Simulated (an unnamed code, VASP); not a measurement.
**Cross-check of W (Tungsten) between VASP and the unnamed code**

One calculation is typed for both programs; each brings its own data sets and cutoff. How far apart do they land? The cell is a member of a volume series, scaled by 0.98 from a relaxed one, so a pressure remains.

Calculated with the unnamed code; plane waves, with VASP 6.6.1 beside it; single point at LDA and band structure at LDA, spin-orbit coupling.

## (1) The structure

The structure is cubic, space group Im-3m (No. 229). Conventional cell: a = 3.109 Å, b = 3.109 Å, c = 3.109 Å, α = 90.00°, β = 90.00°, γ = 90.00°. W has 8 W at 2.69 Å nearest.

As a file:

```xyz
1
Lattice="-1.5546 1.5546 1.5546 1.5546 -1.5546 1.5546 1.5546 1.5546 -1.5546" Properties=species:S:1:pos:R:3 pbc="T T T"
W     0.0000    0.0000    0.0000
```

## (2) VASP: single point, LDA

With cell and atoms fixed, the geometry can't cause a difference; cores, projectors, grids and the points listed under the comparison can.

Lines of VASP's logs that name or quote its potential files are left out.

Input file INCAR:

```
SYSTEM = W
PREC = Accurate
ENCUT = 400
EDIFF = 1E-06
NELM = 100
ISMEAR = 1
SIGMA = 0.2
LREAL = .FALSE.
ALGO = Normal
GGA = CA
NBANDS = 9
LORBIT = 11
LWAVE = .FALSE.
LCHARG = .FALSE.
KPAR = 2
ISIF = 2
```

Input file POSCAR:

```
W
1.0
   -1.5546325319      1.5546325319      1.5546325319
    1.5546325319     -1.5546325319      1.5546325319
    1.5546325319      1.5546325319     -1.5546325319
W
1
Direct
    0.0000000000      0.0000000000      0.0000000000
```

Input file KPOINTS:

```
Automatic mesh
0
Gamma
10 10 10
0 0 0
```

PAW data sets: W (LDA family, release 64).

Run with:

```bash
mpirun -np 2 vasp_std
```

Numbers of over 12 decimals in the logs are rounded to 6 here.

Log:

```text
[banner, memory and clock lines left out]
running    2 mpi-ranks, on    1 nodes
 distrk:  each k-point on    1 cores,    2 groups
 distr:  one band on    1 cores,    1 groups

 POSCAR found type information on POSCAR W
 POSCAR found :  1 types and       1 ions
 LDA part: xc-table for (Slater(with rela. corr.)+CA(PZ))
 , standard interpolation
 POSCAR, INCAR and KPOINTS ok, starting setup
 FFT: planning ... GRIDC
 FFT: planning ... GRID_SOFT
 FFT: planning ... GRID
 WAVECAR not read
 entering main loop
       N       E                     dE             d eps       ncg     rms          rms(c)
DAV:   1     0.128625689137E+01    0.12863E+01   -0.24451E+03   870   0.446E+02
DAV:   2    -0.146120240991E+02   -0.15898E+02   -0.15168E+02  1032   0.110E+02
DAV:   3    -0.148804538848E+02   -0.26843E+00   -0.26580E+00  1005   0.114E+01
DAV:   4    -0.148808228521E+02   -0.36897E-03   -0.36896E-03   983   0.459E-01
DAV:   5    -0.148808233301E+02   -0.47795E-06   -0.47765E-06   977   0.150E-02    0.221E+01
DAV:   6    -0.143899130996E+02    0.49091E+00   -0.33298E-01   915   0.370E+00    0.108E+01
DAV:   7    -0.141924275724E+02    0.19749E+00   -0.38856E-01   923   0.384E+00    0.268E-01
DAV:   8    -0.141898202892E+02    0.26073E-02   -0.26223E-03   905   0.406E-01    0.101E-01
DAV:   9    -0.141894465673E+02    0.37372E-03   -0.19684E-04   971   0.618E-02    0.274E-02
DAV:  10    -0.141894482354E+02   -0.16680E-05   -0.13435E-05   958   0.257E-02    0.190E-02
DAV:  11    -0.141894484367E+02   -0.20131E-06   -0.39508E-07   483   0.628E-03
   1 F= -.14189448E+02 E0= -.14189796E+02  d E =0.104246E-02
```

OUTCAR, selected parts (step 2):

```text
ion  position               nearest neighbor table
   1  0.000  0.000  0.000-

  LATTYP: Found a body centered cubic cell.
 ALAT       =     3.1092650638

 Subroutine GETGRP returns: Found 48 space group operations
 (whereof 48 operations were pure point group operations)

The static configuration has the point symmetry O_h .

 Found     47 irreducible k-points:

   k-points           NKPTS =     47   k-points in BZ     NKDIM =     47   number of bands    NBANDS=      9

   dimension x,y,z NGX =    18 NGY =   18 NGZ =   18
   dimension x,y,z NGXF=    36 NGYF=   36 NGZF=   36

   ENCUT  =  400.0 eV  29.40 Ry    5.42 a.u.   4.39  4.39  4.39*2*pi/ulx,y,z

   NELECT =       6.0000    total number of electrons

 k-points in reciprocal lattice and weights: Automatic mesh
   0.00000000  0.00000000  0.00000000       0.001
   0.10000000  0.00000000  0.00000000       0.012
   0.20000000  0.00000000  0.00000000       0.012
   0.30000000  0.00000000  0.00000000       0.012
   0.40000000  0.00000000  0.00000000       0.012
   0.50000000  0.00000000  0.00000000       0.006
   0.10000000  0.10000000  0.00000000       0.024
   0.20000000  0.10000000  0.00000000       0.048
   0.30000000  0.10000000 -0.00000000       0.048
[...]
0.50000000  0.50000000  0.40000000       0.012
   0.50000000  0.50000000  0.50000000       0.001

 average (electrostatic) potential at core
       1 -37.4767

 E-fermi :   8.5297

 k-point     1 :       0.0000    0.0000    0.0000
  band No.  band energies     occupation
      1      -1.4038      2.00000
      2       7.0377      2.00000
      3       7.0377      2.00000
      4       7.0377      2.00000
      5      10.7152     -0.00000
      6      10.7152     -0.00000
      7      23.8714      0.00000
      8      23.8714      0.00000
      9      23.8714      0.00000

 k-point     2 :       0.1000    0.0000    0.0000
  band No.  band energies     occupation
      1      -0.9089      2.00000
      2       6.7362      2.00000
      3       6.9569      2.00000
      4       7.5414      2.00000
      5      10.2887     -0.00000
      6      10.7259     -0.00000
      7      24.2810      0.00000
      8      24.7339      0.00000
      9      25.0682      0.00000

 k-point     3 :       0.2000    0.0000    0.0000
  band No.  band energies     occupation
      1       0.3677      2.00000
      2       6.0303      2.00000
      3       6.5866      2.00000
      4       8.9973     -0.00464
      5       9.9507     -0.00000
      6      10.8219     -0.00000
      7      24.6394      0.00000
      8      26.6770      0.00000
    ...

  Total        0.7004843      0.7004843      0.7004843     -0.0000000     -0.0000000      0.0000000
  in kB       74.6733700     74.6733700     74.6733700     -0.0000000     -0.0000000      0.0000000
  external PRESSURE =      74.6733700 kB  Pullay stress =       0.0000000 kB

  energy-cutoff  :      400.00
  volume of cell :       15.03
      direct lattice vectors                 reciprocal lattice vectors
    -1.554632532  1.554632532  1.554632532     0.000000000  0.321619411  0.321619411
     1.554632532 -1.554632532  1.554632532     0.321619411  0.000000000  0.321619411
     1.554632532  1.554632532 -1.554632532     0.321619411  0.321619411  0.000000000

 POSITION                                       TOTAL-FORCE (eV/Angst)
 -----------------------------------------------------------------------------------
      0.00000      0.00000      0.00000        -0.000000      0.000000      0.000000
 -----------------------------------------------------------------------------------
    total drift:                                0.000000      0.000000      0.000000

  FREE ENERGIE OF THE ION-ELECTRON SYSTEM (eV)
  ---------------------------------------------------
  free  energy   TOTEN  =       -14.1894484367 eV

  energy  without entropy=      -14.1904908931  energy(sigma->0) =      -14.18979592

 total charge
# of ion       s       p       d       tot
------------------------------------------
    1        0.705   0.772   4.277   5.754

[... 3 further parts left out ...]
```

The run ends at a pressure of 7.47 GPa.

## (3) the unnamed code: single point, LDA

The unnamed code runs on its default PAW (the set named soft_2) files.

The same cell, functional (in two slightly different forms), mesh and smearing now go to the unnamed code, which takes its cutoff from its data sets.

Input file input.yaml:

```yaml
crystal:
  lattice:
    - [-1.5546325319, 1.5546325319, 1.5546325319]
    - [1.5546325319, -1.5546325319, 1.5546325319]
    - [1.5546325319, 1.5546325319, -1.5546325319]
  atoms:
    - { symbol: W, position: [0.0, 0.0, 0.0] }
hamiltonian:
  xc: lda
  pseudopotentials: { kind: paw }
kpoints:
  mp_grid: { grid: [10, 10, 10] }
scf:
  occupations: { method: methfessel_paxton, width: 0.2 }
  n_extra_bands: 4
output:
  forces: true
  stress: true
  eigenvalues: true
```

Run with:

```bash
dft run input.yaml --threads 2 --pin off --max-ram 4608MiB --backend cpu --events-out ev --progress --plain --runs-dir out
```

Log:

```text
scf.n_extra_bands = 4 over 7 filled bands (N_el = 14.0): the run solves 11 bands
Engine: dft, aarch64-unknown-linux-gnu
Pseudopotentials: kind: paw
Pseudopotential: W, paw, valence charge 14, recommended cutoff 420 eV (normal), W.paw
Functional definition: SPW92
  exchange = slater_x
  correlation = pw_c
Crystal: 1 atoms, lattice volume = 15.029 Å³
Basis set: ecut = 420 eV, 321 PW (Γ)
Bands: 11, of which v1, the nominal top of the filled ones, is band 7 counted from 1 (6 counted from 0)
Symmetry: 48 space group operations
Space group: Im-3m (ITA 229), of the structure as read, at distance tolerance 2.5e-5 Å
k-points: 47 of 1000
Non-local potential: W, projectors of the file, l = 0: 3, l = 1: 2, l = 2: 2, l = 3: 1
PAW form: soft (Blöchl's): semilocal exchange-correlation on the pseudo side does not see the compensation charge
PAW frozen core: W, regenerated for the run's functional, and the local potential with it (the file was generated under x = pbe(κ = 0.804, μ = 0.219515), c = pbe(β = 0.066725))
PAW one-centre angular grid: W, 590 points (default); XC on 64 Gauss nodes
Initial density: superposition of atomic densities (neutral atoms: chi_scale 0, normalization atom), corrected by the library's trained network
Initial wavefunctions: pseudopotential atomic-orbital guess
Functional: x = slater, c = lda
SCF iter   1: F=—  HF=-10129.825744 eV  |F-HF|=—  |Δ(HF+E_count)|=         —  Δρ=5.12e-3  dr2=1.37e-3  ethr=1.77e-3  ⟨swp⟩=5.0  Hψ=2745  notcnv=0
preconditioner: auto → none  [insulator: Δε(μ)=0.152 eV  Ē_g=9.523 eV  σ=0.200 eV  W_gap=0.59  n_scr=0 (ndim 8)  ℏωp=23.5 eV  f_vac=0.000  D(μ)=0.47/eV (n_scr^D=0)  ε∞_Penn≈7.1]
SCF iter   2: F=—  HF=-10129.825125 eV  |F-HF|=—  |Δ(HF+E_count)|=   6.19e-4  S|Δr|=    0.00e0  Δρ=2.44e-3  dr2=2.54e-4  ethr=9.82e-6  ⟨swp⟩=1.7  Hψ=949  notcnv=0
SCF iter   3: F=—  HF=-10129.825127 eV  |F-HF|=—  |Δ(HF+E_count)|=   1.73e-6  S|Δr|=    0.00e0  Δρ=2.40e-4  dr2=2.46e-6  ethr=1.82e-6  ⟨swp⟩=1.9  Hψ=734  notcnv=0
SCF iter   4: F=—  HF=-10129.825127 eV  |F-HF|=—  |Δ(HF+E_count)|=   1.07e-7  S|Δr|=    0.00e0  Δρ=4.16e-5  dr2=2.43e-7  ethr=1.76e-8  ⟨swp⟩=2.0  Hψ=772  notcnv=0
SCF iter   5: F=-10129.825126 eV  HF=-10129.825126 eV  |F-HF|=3.71e-9  |Δ(HF+E_count)|=   1.17e-7  S|Δr|=    0.00e0  Δρ=6.67e-6  dr2=4.58e-9  ethr=7.14e-10  ⟨swp⟩=5.7  Hψ=2495  notcnv=0
SCF 1 converged in 5 iterations: F = -10129.825126 eV  dr2 = 4.58e-9
  greatest PAW one-centre occupation: 1.000 electrons in one spin orbital (limit 2), on the W atom at site 0 (counted from 0), in its partial waves of l = 0
SCF converged after 5 iterations
Stability not checked: this state was not tested for a lower state beside it, because cold or Methfessel-Paxton smearing, or corrected tetrahedra, fill the levels in a way that the test cannot read (fill_not_monotonic; see scf.lower_state_search)
Free energy (F): -10129.825126 eV
Harris-Foulkes:  -10129.825126 eV  (|F-HF|=3.71e-9)
Internal energy: -10129.826407 eV  (E = F + TS)
E sigma→0 (E₀):  -10129.825446 eV
Entropy (-TS):   0.001280 eV (1.280 meV/atom)
Fermi energy:    23.748138 eV
--- Per-component energies (eV) ---
  E_band       = -67.577617
  E_kinetic    = 453.381320
  E_local      = -567.743136  (includes V_loc(G=0)·N_el)
  E_nonlocal   = 6.356120
  E_hartree    = 205.573970
  E_xc         = -266.149605
  E_vxc        = -240.347497  (∫ρ·V_xc dr)
  E_paw        = -8309.832443  (= ΣΔE_a)
  E_vpaw       = -130.374127  (= ΣTr[D̂ρ^β])
  E_aug_tail   = -0.000064  (compensation charges beyond the density's cutoff)
  E_ewald      = -1651.695722
  E_core_change = 0.283153  (= ΣΔE_core)
  E_smearing   = 0.001280  (= −TS)
  E_closure    = -0.000000  (closes the sum)
  Σ components = -10129.825126   (vs F -10129.825126, Δ=0.00e0)
--- Forces (eV/Å), atoms counted from 1 ---
  atom   1  W      0.00000000    -0.00000000    -0.00000000
  max |Σ_I F_I| component: 2.63e-30 eV/Å
--- Stress (GPa, compression-positive) ---
        9.656911      -0.000000       0.000000
       -0.000000       9.656911      -0.000000
       -0.000000      -0.000000       9.656911
  P = ⅓ Tr σ = 9.6569 GPa (96.569 kbar)
--- Band table (eV; the first three rows and the last of 47) ---
  k-point 0: bands = [... 3 lower, -13.9087, 13.7765, 22.2737, 22.2737, 22.2737, 25.9481, 25.9481, 38.3862]
  k-point 1: bands = [... 3 lower, -13.9097, 14.2856, 21.9711, 22.1912, 22.7759, 25.5149, 25.9567, 38.7996]
  k-point 2: bands = [... 3 lower, -13.9124, 15.5848, 21.2639, 21.8166, 24.2261, 25.1777, 26.0493, 39.2309]
  k-point 46: bands = [... 3 lower, -14.9785, 17.3679, 17.3679, 29.1600, 29.1600, 29.1600, 32.4200, 32.4200]
```

Elapsed: 0.73 s, on 2 threads of Arm Neoverse N1, shared host; peak memory 0.25 GiB.

The run ends at a pressure of 9.66 GPa.

## (4) Side by side

Known differences besides the PAW data sets themselves: the two LDA forms differ slightly; the data sets hold 14 valence electrons in the unnamed code (default PAW (the set named soft_2) files) and 6 in VASP; the cutoff is 420 eV in the unnamed code and 400 eV in VASP; the unnamed code makes its cores anew for this functional, VASP keeps those of its LDA data sets. Total energies have different zeros and are not compared.

Both answers:

```csv
quantity,unnamed code,VASP,difference
pressure (GPa),9.66,7.47,+2.19
```

## (5) What moves the difference

The difference is large enough to ask for its cause, so further runs change the set-up of one program at a time, as the table lists.

```csv
run,difference in pressure (GPa)
as above,2.2
"cores kept as stored, as VASP does, whose cores stay as stored",2.2
The unnamed code's larger PAW set (cutoff 880 eV),2.3
norm-conserving potentials (cutoff 952 eV),1.2
```

Wall times of the further runs, in the table's order: the unnamed code 0.66 s, the unnamed code 2.1 s and the unnamed code 1.2 s, on 2 threads of Arm Neoverse N1, shared host.

(Part 1 of 2 ends here.)

[Lines on the potential files, build, host, timing and source positions are cut from VASP's logs without a mark.]

[Logs are printed without paths, hosts, clocks, repeated set-up lines and the standing remarks that a program may print on its own settings, such as how far it seeks lower states.]

[Hosts, paths, dates, database ids (printed as entryN), source tags and the programs' standing remarks are cut or masked in the printed files.]
